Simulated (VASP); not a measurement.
# LaSi3Rh (I4mm) in VASP: further runs

LaSi3Rh is run at these levels: PBEsol; tasks: single point.

Everything below comes from runs of VASP 6.6.1. Logs are shortened: lines on timing, memory, paths and dates and some standing lists are left out, and cuts for length are marked.

## 1. The cell of the first run

The structure is tetragonal, space group I4mm (No. 107). Conventional cell: a = 4.340 Å, b = 4.340 Å, c = 10.031 Å, α = 90.00°, β = 90.00°, γ = 90.00°. Within 4.2 Å of La (site symmetry 4mm) lie 13 Si at 3.19 to 4.14 Å and 5 Rh at 3.44 to 3.46 Å. Si (site symmetry 4mm) has 1 Rh at 2.43 Å and 4 Si at 2.64 Å and 4 La at 3.19 Å within 3.2 Å. Within 3.2 Å of Si (site symmetry 2mm) lie 2 Rh at 2.42 Å and 6 Si at 2.64 to 3.07 Å. Rh (site symmetry 4mm) has 5 Si at 2.42 to 2.43 Å within 3.2 Å.

## 2. Single point, PBEsol

Contents of INCAR:

```
ALGO = Normal
EDIFF = 1E-6
ENCUT = 520
GGA = PS
ISIF = 2
ISMEAR = 1
LASPH = T
LCHARG = T
LELF = T
LREAL = F
LVHAR = T
LWAVE = F
NBANDS = 27
NELM = 60
PREC = Accurate
SIGMA = 0.1
```

Contents of KPOINTS:

```
k-points
0
Gamma
  9 9 9
```

Contents of POSCAR:

```
LaSi3Rh
1.0
   -2.1698719457      2.1698719457      5.0155417533
    2.1698719457     -2.1698719457      5.0155417533
    2.1698719457      2.1698719457     -5.0155417533
La Si Rh
1 3 1
Direct
    0.9994988900      0.9994988900      0.0000000000
    0.4119316800      0.4119316800      0.0000000000
    0.2620189200      0.7620189200      0.5000000000
    0.7620189200      0.2620189200      0.5000000000
    0.6545305800      0.6545305800      0.0000000000
```

Potentials or basis: VASP PAW PBE potentials, release 64 (La, Si, Rh_pv).

Launch:

```console
$ cat potpaw_PBE.64/La/POTCAR potpaw_PBE.64/Si/POTCAR potpaw_PBE.64/Rh_pv/POTCAR > POTCAR
$ mpirun -np 1 vasp_std > vasp.out
```

OUTCAR:

```text
EDIFF = 1E-6
   ENCUT = 520
   GGA = PS
   ISIF = 2
   ISMEAR = 1
   LASPH = T
   LREAL = F
   NELM = 60
   PREC = Accurate

 ion  position               nearest neighbor table
   1  0.999  0.999  0.000-   2 3.19   2 3.19   2 3.19   2 3.19   4 3.22   3 3.22   3 3.22   4 3.22
                             4 3.41   3 3.41   4 3.41   3 3.41   5 3.44   5 3.44   5 3.44   5 3.44
   2  0.412  0.412  0.000-   5 2.43   4 2.64   3 2.64   3 2.64   4 2.64   1 3.19   1 3.19   1 3.19
                             1 3.19
   3  0.262  0.762  0.500-   5 2.42   5 2.42   2 2.64   2 2.64   4 3.07   4 3.07   4 3.07   4 3.07
                             1 3.22   1 3.22   1 3.41   1 3.41
   4  0.762  0.262  0.500-   5 2.42   5 2.42   2 2.64   2 2.64   3 3.07   3 3.07   3 3.07   3 3.07
                             1 3.22   1 3.22   1 3.41   1 3.41
   5  0.655  0.655  0.000-   3 2.42   4 2.42   3 2.42   4 2.42   2 2.43   1 3.44   1 3.44   1 3.44
                             1 3.44   1 3.46

  LATTYP: Found a body centered tetragonal cell.
 ALAT       =     4.3397438914
 C/A-ratio  =     2.3114459649

  Lattice vectors:

 A1 = (  -2.1698719457,   2.1698719457,   5.0155417533)
 A2 = (   2.1698719457,  -2.1698719457,   5.0155417533)
 A3 = (   2.1698719457,   2.1698719457,  -5.0155417533)

Analysis of symmetry for initial positions (statically):
=====================================================================
 Subroutine PRICEL returns:
 Original cell was already a primitive cell.

 Routine SETGRP: Setting up the symmetry group for a
 body centered tetragonal supercell.

 Subroutine GETGRP returns: Found  8 space group operations
 (whereof  8 operations were pure point group operations)
 out of a pool of 16 trial point group operations.

The static configuration has the point symmetry C_4v.

Analysis of symmetry for dynamics (positions and initial velocities):
=====================================================================
 Subroutine PRICEL returns:
 Original cell was already a primitive cell.

 Routine SETGRP: Setting up the symmetry group for a
 body centered tetragonal supercell.

 Subroutine GETGRP returns: Found  8 space group operations
 (whereof  8 operations were pure point group operations)
 out of a pool of 16 trial point group operations.

The dynamic configuration has the point symmetry C_4v.

 Subroutine INISYM returns: Found  8 space group operations
 (whereof  8 operations are pure point group operations),
 and found     1 'primitive' translations
[... 96 lines left out ...]
   LNONCOLLINEAR =      F non collinear calculations
   LSORBIT =      F    spin-orbit coupling
   LASPH  =      T    aspherical Exc in radial PAW
   ENCUT  =  520.0 eV  38.22 Ry    6.18 a.u.  10.93 10.93 10.93*2*pi/ulx,y,z
   NELM   =     60;   NELMIN=  2; NELMDL= -5     # of ELM steps
   EDIFF  = 0.1E-05   stopping-criterion for ELM
   LREAL  =      F    real-space projection
   EDIFFG = 0.1E-04   stopping-criterion for IOM
   NSW    =      0    number of steps for IOM
   IBRION =     -1    ionic relax: 0-MD 1-quasi-New 2-CG
   NFREE  =      0    steps in history (QN), initial steepest desc. (CG)
   ISIF   =      2    stress and relaxation
   ISYM   =      2    0-nonsym 1-usesym 2-fastsym
   POTIM  = 0.5000    time-step for ionic-motion
   TEBEG  =    0.0;   TEEND  =   0.0 temperature during run
   PSTRESS=    0.0 pullay stress
   NELECT =      38.0000    total number of electrons
   NUPDOWN=      -1.0000    fix difference up-down
   EMIN   =  10.00;   EMAX   =-10.00  energy-range for DOS
   EFERMI =   0.00;   METHOD = LEGACY
   ISMEAR =     1;   SIGMA  =   0.10  broadening in eV -4-tet -1-fermi 0-gaus
   EFERMI_NEDOS =   21; number of points for ismear=-14 and -15
   IALGO  =     38    algorithm
   IMIX   =      4    mixing-type and parameters
     AMIX     =   0.40;   BMIX     =  1.00
     AMIX_MAG =   1.60;   BMIX_MAG =  1.00
  volume/ion in A,a.u.               =      18.89       127.49
  Fermi-wavevector in a.u.,A,eV,Ry     =   1.208520  2.283773 19.871605  1.460522
  Thomas-Fermi vector in A             =   2.344126
   LORBIT       =      0    0 simple, 1 ext, 2 COOP (PROOUT), +10 PAW based schemes
   GGA     = PS    functional components
   LHFCALC =     F    Hartree Fock is set to
   AEXX    =    0.0000 exact exchange contribution
   IVDW    =     0    specifies the selected vdW correction
   LEPSILON=     F    determine dielectric tensor
   LRPA    =     F    only Hartree local field effects (RPA)
 non-spin polarized calculation
 Methfessel and Paxton  Order N= 1 SIGMA  =   0.10
  energy-cutoff  :      520.00
  volume of cell :       94.46
 maximum number of plane-waves:      2566
 NGX is ok and might be reduce to    48
   NGX = 21   NGY = 21   NGZ = 21

 number of electron      37.9999999 magnetization

 Free energy of the ion-electron system (eV)
  ---------------------------------------------------
  ext. energy  EPLUGINS =         0.00000000
  ---------------------------------------------------
  free energy    TOTEN  =       -35.12165988 eV

  energy without entropy =      -35.12112339  energy(sigma->0) =      -35.12148105

 E-fermi :   9.0864     XC(G=0): -11.0649

 val. band max:        9.0820868558   @ k =  -0.4444  -0.4444   0.3333
 cond. band min:       9.0926982480   @ k =  -0.4444   0.4444   0.4444
 fundamental gap:      0.0106113922
 Fermi energy:         9.0864102618

 k-point     1 :       0.0000    0.0000    0.0000
  band No.  band energies     occupation
      1     -37.4062      2.00000
      2     -37.4062      2.00000
      3     -37.3864      2.00000
      4     -23.3612      2.00000
      5      -7.2701      2.00000
      6      -7.0535      2.00000
[... 709 lines left out ...]
     26      11.4974      0.00000
     27      11.9101      0.00000

 [... further k-points ...]
[... 5 lines left out ...]
  --------------------------------------------------------------------------------------
  -------------------------------------------------------------------------------------
  Total       -4.6001648     -4.6001648     -4.9558507      0.0000000      0.0000000      0.0000000
  in kB      -78.0257448    -78.0257448    -84.0587144      0.0000000      0.0000000      0.0000000
  external PRESSURE =     -80.0367346 kB  Pullay stress =       0.0000000 kB

 VOLUME and BASIS-vectors are now :
 -----------------------------------------------------------------------------
  energy-cutoff  :      520.00
  volume of cell :       94.46
      direct lattice vectors                 reciprocal lattice vectors
    -2.169871946  2.169871946  5.015541753     0.000000000  0.230428344  0.099690128
     2.169871946 -2.169871946  5.015541753     0.230428344  0.000000000  0.099690128
     2.169871946  2.169871946 -5.015541753     0.230428344  0.230428344  0.000000000

 POSITION                                       TOTAL-FORCE (eV/Angst)
 -----------------------------------------------------------------------------------
      0.00000      0.00000     10.02606         0.000000      0.000000     -0.070428
      0.00000      0.00000      4.13212        -0.000000     -0.000000      0.224252
      2.16987      0.00000      2.62833        -0.000000      0.000000     -0.176912
      0.00000      2.16987      2.62833         0.000000     -0.000000     -0.176912
      0.00000      0.00000      6.56565         0.000000      0.000000      0.199999
 -----------------------------------------------------------------------------------
    total drift:                               -0.000000     -0.000000     -0.000036

  FREE ENERGIE OF THE ION-ELECTRON SYSTEM (eV)
  ---------------------------------------------------
  free  energy   TOTEN  =       -35.1216598795 eV

  energy  without entropy=      -35.1211233941  energy(sigma->0) =      -35.12148105
```

stdout:

```text
POSCAR found type information on POSCAR LaSiRh
 POSCAR found :  3 types and       5 ions
 scaLAPACK will be used
 -----------------------------------------------------------------------------
|                                                                             |
|                                                                             |
|     You enforced a specific xc type in the INCAR file but a different       |
|     I HOPE YOU KNOW WHAT YOU ARE DOING!                                     |
|                                                                             |
 -----------------------------------------------------------------------------

 LDA part: xc-table for (Slater+PW92), standard interpolation
 POSCAR, INCAR and KPOINTS ok, starting setup
 FFT: planning ... GRIDC
 FFT: planning ... GRID_SOFT
 FFT: planning ... GRID
 WAVECAR not read
 entering main loop
```

It took 4.7 min on 1 thread of AMD EPYC 9R45 (Zen 5), shared host; peak memory 0.45 GiB.

Results:

* Free energy: -35.1217 eV
* Pressure: -8.0 GPa
* Largest force: 0.224 eV/Å
* Band gap on the k mesh: zero (band 19 reaches 9.89 eV, above the bottom of band 20 at 8.35 eV)

Forces on the atoms (eV/Å):
```
La   0.000  0.000 -0.070
Si   0.000  0.000  0.224
Si   0.000  0.000 -0.177
Si   0.000  0.000 -0.177
Rh   0.000  0.000  0.200
```

Stress tensor (GPa, compression positive):
```
-7.80  0.00  0.00
 0.00 -7.80  0.00
 0.00  0.00 -8.41
```

Caveat: the PAW data sets were made with another functional, which shifts forces and pressure a little; spin-orbit coupling is left out, which moves the levels of the heavy elements.

(Continued in part 2 of 2.)
